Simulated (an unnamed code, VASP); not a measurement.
# MoSe2: VASP beside the unnamed code

One calculation is typed for both programs; each brings its own data sets and cutoff. How far apart do they land?

Method: plane waves, with VASP 6.6.1 beside it; band structure at LDA, in the unnamed code.

The database entry behind the starting cell has ideal inner coordinates that were not refined, so it need not match the best structure at ambient conditions.

### 1. Set-up

It takes space group P6_3/mmc (No. 194, hexagonal). Conventional cell: a = 3.288 Å, b = 3.288 Å, c = 12.900 Å, α = 90.00°, β = 90.00°, γ = 120.00°. Nearest to Mo lie 6 Se at 2.52 Å. Se has 3 Mo at 2.52 Å nearest. Farther neighbours and most contacts between anions are not listed.

### 2. The unnamed code: band structure, LDA

The unnamed code runs on its default PAW (the set named soft_2) files.

Levels along a path test the potential and the projectors away from the mesh points.

The input, input.yaml:

```yaml
crystal:
  lattice:
    - [3.288, 0.0, 0.0]
    - [-1.644, 2.8474915276, 0.0]
    - [0.0, 0.0, 12.9]
  atoms:
    - { symbol: Mo, position: [0.6666666667, 0.3333333333, 0.75] }
    - { symbol: Mo, position: [0.3333333333, 0.6666666667, 0.25] }
    - { symbol: Se, position: [0.6666666667, 0.3333333333, 0.3779812664] }
    - { symbol: Se, position: [0.3333333333, 0.6666666667, 0.8779812664] }
    - { symbol: Se, position: [0.6666666667, 0.3333333333, 0.1220187336] }
    - { symbol: Se, position: [0.3333333333, 0.6666666667, 0.6220187336] }
hamiltonian:
  xc: lda
  pseudopotentials: { kind: paw }
kpoints:
  mp_grid: { grid: [6, 6, 2] }
  band_path:
    path:
      - [0.0, 0.0, 0.0]
      - [0.13636, 0.0, 0.0]
      - [0.31818, 0.0, 0.0]
      - [0.5, 0.0, 0.0]
      - [0.4697, 0.06061, 0.0]
      - [0.40909, 0.18182, 0.0]
      - [0.34848, 0.30303, 0.0]
      - [0.30303, 0.30303, 0.0]
      - [0.18182, 0.18182, 0.0]
      - [0.06061, 0.06061, 0.0]
      - [0.0, 0.0, 0.0]
      - [0.0, 0.0, 0.18182]
      - [0.0, 0.0, 0.36364]
      - [0.0, 0.0, 0.5]
      - [0.13636, 0.0, 0.5]
      - [0.31818, 0.0, 0.5]
      - [0.5, 0.0, 0.5]
      - [0.4697, 0.06061, 0.5]
      - [0.40909, 0.18182, 0.5]
      - [0.34848, 0.30303, 0.5]
      - [0.30303, 0.30303, 0.5]
      - [0.18182, 0.18182, 0.5]
      - [0.06061, 0.06061, 0.5]
      - [0.5, 0.0, 0.5]
      - [0.5, 0.0, 0.31818]
      - [0.5, 0.0, 0.13636]
      - [0.5, 0.0, 0.0]
      - [0.33333, 0.33333, 0.13636]
      - [0.33333, 0.33333, 0.31818]
      - [0.33333, 0.33333, 0.5]
    npoints: 1
scf:
  occupations: { method: gaussian, width: 0.01 }
  n_extra_bands: 9
output:
  forces: true
  stress: true
  eigenvalues: true
```

Launch:

```bash
$ dft run input.yaml --threads 4 --pin off --max-ram 9216MiB --backend cpu --events-out ev --progress --plain --runs-dir out
```

Numbers of over 12 decimals in the logs are rounded to 6 here.

Output:

```text
scf.n_extra_bands = 9 over 46 filled bands (N_el = 92.0): the run solves 55 bands
Engine: dft, aarch64-unknown-linux-gnu
Pseudopotentials: kind: paw
Pseudopotential: Mo, paw, valence charge 14, recommended cutoff 420 eV (normal), Mo.paw
Pseudopotential: Se, paw, valence charge 16, recommended cutoff 420 eV (normal), Se.paw
Functional definition: SPW92
  exchange = slater_x
  correlation = pw_c
Crystal: 6 atoms, lattice volume = 120.777 Å³
Basis set: ecut = 420 eV, 2395 PW (Γ)
Bands: 55, of which v1, the nominal top of the filled ones, is band 46 counted from 1 (45 counted from 0)
Symmetry: 24 space group operations
Space group: P63/mmc (ITA 194), of the structure as read, at distance tolerance 4.9e-5 Å
k-points: 14 of 72
Non-local potential: Mo, projectors of the file, l = 0: 3, l = 1: 2, l = 2: 2, l = 3: 1
Non-local potential: Se, projectors of the file, l = 0: 2, l = 1: 2, l = 2: 3, l = 3: 1
PAW form: soft (Blöchl's): semilocal exchange-correlation on the pseudo side does not see the compensation charge
PAW frozen core: Mo, regenerated for the run's functional, and the local potential with it (the file was generated under x = pbe(κ = 0.804, μ = 0.219515), c = pbe(β = 0.066725))
PAW frozen core: Se, regenerated for the run's functional, and the local potential with it (the file was generated under x = pbe(κ = 0.804, μ = 0.219515), c = pbe(β = 0.066725))
PAW one-centre angular grid: Mo, 590 points (default); XC on 64 Gauss nodes
PAW one-centre angular grid: Se, 590 points (default); XC on 64 Gauss nodes
Initial density: superposition of atomic densities (neutral atoms: chi_scale 0, normalization atom), corrected by the library's trained network
Initial wavefunctions: pseudopotential atomic-orbital guess
Functional: x = slater, c = lda
SCF iter   1: F=—  HF=-31223.093887 eV  |F-HF|=—  |Δ(HF+E_count)|=         —  Δρ=7.43e-3  dr2=4.15e-2  ethr=1.77e-3  ⟨swp⟩=6.3  Hψ=2651  notcnv=0
preconditioner: auto → Resta (q_TF=auto, 2.607 Å⁻¹)  ε∞=7.0  [insulator: Δε(μ)=0.805 eV  Ē_g=8.282 eV  σ=0.010 eV  W_gap=1.00  n_scr=40 (ndim 8)  ℏωp=20.3 eV  f_vac=0.043  D(μ)=0.00/eV (n_scr^D=0)  ε∞_Penn≈7.0]
SCF iter   2: F=—  HF=-31223.092996 eV  |F-HF|=—  |Δ(HF+E_count)|=   8.91e-4  Δρ=3.80e-3  dr2=8.27e-3  ethr=4.51e-5  ⟨swp⟩=2.0  Hψ=1181  notcnv=0  defer=14
SCF iter   3: F=—  HF=-31223.093042 eV  |F-HF|=—  |Δ(HF+E_count)|=   4.56e-5  Δρ=2.04e-3  dr2=2.22e-3  ethr=8.99e-6  ⟨swp⟩=2.9  Hψ=1228  notcnv=0  defer=14
SCF iter   4: F=—  HF=-31223.093174 eV  |F-HF|=—  |Δ(HF+E_count)|=   1.32e-4  Δρ=2.55e-4  dr2=5.55e-5  ethr=2.41e-6  ⟨swp⟩=2.0  Hψ=1083  notcnv=0  defer=14
SCF iter   5: F=—  HF=-31223.093174 eV  |F-HF|=—  |Δ(HF+E_count)|=   7.71e-8  Δρ=1.00e-4  dr2=1.76e-5  ethr=6.04e-8  ⟨swp⟩=2.0  Hψ=1340  notcnv=0  defer=14
SCF iter   6: F=—  HF=-31223.093174 eV  |F-HF|=—  |Δ(HF+E_count)|=   1.47e-7  Δρ=2.34e-5  dr2=1.37e-6  ethr=1.91e-8  ⟨swp⟩=3.0  Hψ=1454  notcnv=0  defer=14
SCF iter   7: F=-31223.093174 eV  HF=-31223.093174 eV  |F-HF|=1.34e-8  |Δ(HF+E_count)|=   1.73e-7  Δρ=5.80e-6  dr2=9.71e-8  ethr=1.09e-10  ⟨swp⟩=7.6  Hψ=3251  notcnv=0
SCF 1 converged in 7 iterations: F = -31223.093174 eV  dr2 = 9.71e-8
  greatest PAW one-centre occupation: 1.000 electrons in one spin orbital (limit 2), on the Se atom at site 5 (counted from 0), in its partial waves of l = 2
NSCF: frozen V_eff on 30 k-points
SCF converged after 7 iterations
Free energy (F): -31223.093174 eV
Harris-Foulkes:  -31223.093174 eV  (|F-HF|=1.34e-8)
Internal energy: -31223.093174 eV  (E = F + TS)
E sigma→0 (E₀):  -31223.093174 eV
Fermi energy:    12.606620 eV
--- Per-component energies (eV) ---
  E_band       = -1657.622368
  E_kinetic    = 1363.633390
  E_local      = -11917.221474  (includes V_loc(G=0)·N_el)
  E_nonlocal   = -2059.180257
  E_hartree    = 5626.181905
  E_xc         = -782.030744
  E_vxc        = -854.934871  (∫ρ·V_xc dr)
  E_paw        = -13487.507801  (= ΣΔE_a)
  E_vpaw       = 557.698973  (= ΣTr[D̂ρ^β])
  E_aug_tail   = -0.002336  (compensation charges beyond the density's cutoff)
  E_ewald      = -9976.780938
  E_core_change = 9.815082  (= ΣΔE_core)
  E_smearing   = -0.000000  (= −TS)
  E_closure    = -0.000000  (closes the sum)
  Σ components = -31223.093174   (vs F -31223.093174, Δ=0.00e0)
--- Forces (eV/Å), atoms counted from 1 ---
  atom   1  Mo     0.00000000     0.00000000     0.00000000
  atom   2  Mo    -0.00000000    -0.00000000    -0.00000000
  atom   3  Se     0.00000000    -0.00000000    -0.10117756
  atom   4  Se     0.00000000     0.00000000    -0.10117756
  atom   5  Se     0.00000000    -0.00000000     0.10117756
  atom   6  Se     0.00000000     0.00000000     0.10117756
  max |Σ_I F_I| component: 1.45e-17 eV/Å
--- Stress (GPa, compression-positive) ---
       -3.209515      -0.000000       0.000000
       -0.000000      -3.209515      -0.000000
        0.000000      -0.000000      -1.669584
  P = ⅓ Tr σ = -2.6962 GPa (-26.962 kbar)
--- Band table (eV; the first three rows and the last of 14) ---
  k-point 0: bands = [... 42 lower, 10.6071, 11.0788, 11.4130, 12.2038, 14.6502, 14.6502, 14.7146, 14.7146, ... 5 higher]
  k-point 1: bands = [... 42 lower, 10.5840, 10.5840, 12.0229, 12.0229, 14.6683, 14.6683, 14.6683, 14.6683, ... 5 higher]
  k-point 2: bands = [... 42 lower, 10.4992, 11.0969, 11.4112, 11.5460, 13.7429, 14.0632, 14.3195, 14.3413, ... 5 higher]
  k-point 13: bands = [... 42 lower, 9.6286, 9.6286, 11.7291, 11.7291, 13.2649, 13.2649, 14.3067, 14.3067, ... 5 higher]
```

It took 3 s on 4 threads of Arm Neoverse V1, shared host; peak memory 0.47 GiB.

The column dr2 measures how far the density is from self-consistency, as an energy; F and HF (Harris–Foulkes) agree once it is small.

### 3. VASP: band structure, LDA

The same cell, functional (in two slightly different forms), mesh and smearing now go to VASP, with its own data sets and cutoff.

Lines of VASP's logs that name or quote its potential files are left out.

The input, INCAR:

```
SYSTEM = MoSe2
PREC = Accurate
ENCUT = 370
EDIFF = 1E-08
NELM = 100
ISMEAR = 0
SIGMA = 0.01
LREAL = .FALSE.
ALGO = Normal
GGA = CA
NBANDS = 32
LASPH = .TRUE.
LORBIT = 11
LWAVE = .TRUE.
LCHARG = .FALSE.
KPAR = 8
```

The input, POSCAR:

```
MoSe2
1.0
    3.2880000000      0.0000000000      0.0000000000
   -1.6440000000      2.8474915276      0.0000000000
    0.0000000000      0.0000000000     12.9000000000
Mo Se
2 4
Direct
    0.6666666667      0.3333333333      0.7500000000
    0.3333333333      0.6666666667      0.2500000000
    0.6666666667      0.3333333333      0.3779812664
    0.3333333333      0.6666666667      0.8779812664
    0.6666666667      0.3333333333      0.1220187336
    0.3333333333      0.6666666667      0.6220187336
```

The input, KPOINTS:

```
Automatic mesh
0
Gamma
6 6 2
0 0 0
```

The input, KPOINTS_OPT:

```
Line mode
12
Line-mode
Reciprocal
  0.00000000   0.00000000   0.00000000 GAMMA
  0.50000000   0.00000000   0.00000000 M

  0.50000000   0.00000000   0.00000000 M
  0.33333333   0.33333333   0.00000000 K

  0.33333333   0.33333333   0.00000000 K
  0.00000000   0.00000000   0.00000000 GAMMA

  0.00000000   0.00000000   0.00000000 GAMMA
  0.00000000   0.00000000   0.50000000 A

  0.00000000   0.00000000   0.50000000 A
  0.50000000   0.00000000   0.50000000 L

  0.50000000   0.00000000   0.50000000 L
  0.33333333   0.33333333   0.50000000 H

  0.33333333   0.33333333   0.50000000 H
  0.00000000   0.00000000   0.50000000 A

  0.50000000   0.00000000   0.50000000 L
  0.50000000   0.00000000   0.00000000 M

  0.33333333   0.33333333   0.00000000 K
  0.33333333   0.33333333   0.50000000 H
```

PAW data sets: Mo_sv_GW and Se_GW (LDA family, release 64).

Launch:

```bash
$ mpirun -np 8 vasp_std
```

Output:

```text
[banner, memory and clock lines left out]
running    8 mpi-ranks, on    1 nodes
 distrk:  each k-point on    1 cores,    8 groups
 distr:  one band on    1 cores,    1 groups

 POSCAR found type information on POSCAR MoSe
 POSCAR found :  2 types and       6 ions
|                                                                             |
|           W    W    AA    RRRRR   N    N  II  N    N   GGGG   !!!           |
|           W    W   A  A   R    R  NN   N  II  NN   N  G    G  !!!           |
|           W    W  A    A  R    R  N N  N  II  N N  N  G       !!!           |
|           W WW W  AAAAAA  RRRRR   N  N N  II  N  N N  G  GGG   !            |
|           WW  WW  A    A  R   R   N   NN  II  N   NN  G    G                |
|           W    W  A    A  R    R  N    N  II  N    N   GGGG   !!!           |
|                                                                             |
|     For optimal performance we recommend to set                             |
|       NCORE = 2 up to number-of-cores-per-socket                            |
|     NCORE specifies how many cores store one orbital (NPAR=cpu/NCORE).      |
|     This setting can greatly improve the performance of VASP for DFT.       |
|     The default, NCORE=1 might be grossly inefficient on modern             |
|     multi-core architectures or massively parallel machines. Do your        |
|     Unfortunately you need to use the default for GW and RPA                |
|     calculations (for HF NCORE is supported but not extensively tested      |
|     yet).                                                                   |
|                                                                             |

 LDA part: xc-table for (Slater(with rela. corr.)+CA(PZ))
 , standard interpolation
 POSCAR, INCAR and KPOINTS ok, starting setup
 FFT: planning ... GRIDC
 FFT: planning ... GRID_SOFT
 FFT: planning ... GRID
 WAVECAR not read
 entering main loop
       N       E                     dE             d eps       ncg     rms          rms(c)
DAV:   1     0.369900696578E+03    0.36990E+03   -0.24039E+04  1032   0.120E+03
DAV:   2    -0.180507052404E+02   -0.38795E+03   -0.37909E+03  1360   0.494E+02
DAV:   3    -0.509632320332E+02   -0.32913E+02   -0.32661E+02  1248   0.127E+02
DAV:   4    -0.525815108345E+02   -0.16183E+01   -0.16131E+01  1392   0.320E+01
DAV:   5    -0.526612616907E+02   -0.79751E-01   -0.79622E-01  1448   0.588E+00    0.135E+01
DAV:   6    -0.487236282148E+02    0.39376E+01   -0.45022E+01  1560   0.434E+01    0.742E+00
DAV:   7    -0.469896486543E+02    0.17340E+01   -0.11888E+01  1584   0.228E+01    0.357E+00
DAV:   8    -0.469007305231E+02    0.88918E-01   -0.78280E-01  1216   0.510E+00    0.786E-01
DAV:   9    -0.469033954137E+02   -0.26649E-02   -0.72840E-02  1520   0.144E+00    0.379E-01
DAV:  10    -0.469013525952E+02    0.20428E-02   -0.12963E-02  1584   0.988E-01    0.130E-01
DAV:  11    -0.469012470860E+02    0.10551E-03   -0.19908E-03  1496   0.334E-01    0.513E-02
DAV:  12    -0.469011901804E+02    0.56906E-04   -0.31930E-04  1432   0.105E-01    0.886E-03
DAV:  13    -0.469011923225E+02   -0.21421E-05   -0.50419E-05  1544   0.336E-02    0.583E-03
DAV:  14    -0.469011919843E+02    0.33818E-06   -0.35042E-06  1504   0.140E-02    0.167E-03
DAV:  15    -0.469011919837E+02    0.63119E-09   -0.35715E-07  1112   0.385E-03    0.927E-04
DAV:  16    -0.469011919719E+02    0.11779E-07   -0.13596E-07  1224   0.219E-03    0.336E-04
DAV:  17    -0.469011919726E+02   -0.73214E-09   -0.94980E-09   784   0.655E-04
   1 F= -.46901192E+02 E0= -.46901192E+02  d E =-.282057E-63
 Start KPOINTS_OPT (optional k-point list driver)
k-point batch [1-14\108]
       N       E                     dE             ncg
DAV:   1    -0.136679042355E+04   -0.13414E+05     1064
DAV:   2    -0.683845444296E+04   -0.54717E+04     1328
DAV:   3    -0.731600323691E+04   -0.47755E+03     1256
DAV:   4    -0.734328167417E+04   -0.27278E+02     1448
DAV:   5    -0.734442977611E+04   -0.11481E+01     1416
DAV:   6    -0.734450477445E+04   -0.74998E-01     1504
DAV:   7    -0.734451062291E+04   -0.58485E-02     1384
DAV:   8    -0.734451146451E+04   -0.84159E-03     1536
DAV:   9    -0.734451157072E+04   -0.10622E-03     1224
DAV:  10    -0.734451158218E+04   -0.11450E-04     1256
DAV:  11    -0.734451158360E+04   -0.14260E-05      856
DAV:  12    -0.734451158380E+04   -0.19801E-06      784
DAV:  13    -0.734451158383E+04   -0.27298E-07      768
DAV:  14    -0.734451158383E+04   -0.47712E-08      784
[...]
k-point batch [99-108\108]
       N       E                     dE             ncg
DAV:   1     0.545861202379E+04   -0.19566E+05      744
DAV:   2     0.180601465880E+04   -0.36526E+04      952
DAV:   3     0.150312686982E+04   -0.30289E+03      872
DAV:   4     0.148493091198E+04   -0.18196E+02     1000
DAV:   5     0.148399142233E+04   -0.93949E+00     1016
DAV:   6     0.148393677099E+04   -0.54651E-01     1016
DAV:   7     0.148393224799E+04   -0.45230E-02      976
DAV:   8     0.148393175751E+04   -0.49048E-03     1008
DAV:   9     0.148393171557E+04   -0.41943E-04      856
DAV:  10     0.148393171134E+04   -0.42266E-05      856
DAV:  11     0.148393171096E+04   -0.37576E-06      560
DAV:  12     0.148393171092E+04   -0.38373E-07      576
DAV:  13     0.148393171092E+04   -0.44568E-08      552
 writing wavefunctions
```

(Continued in part 2 of 2.)

[Lines on the potential files, build, host, timing and source positions are cut from VASP's logs without a mark.]

[Logs are printed without paths, hosts, clocks, repeated set-up lines and the standing remarks that a program may print on its own settings, such as how far it seeks lower states.]

[Hosts, paths, dates, database ids (printed as entryN), source tags and the programs' standing remarks are cut or masked in the printed files.]
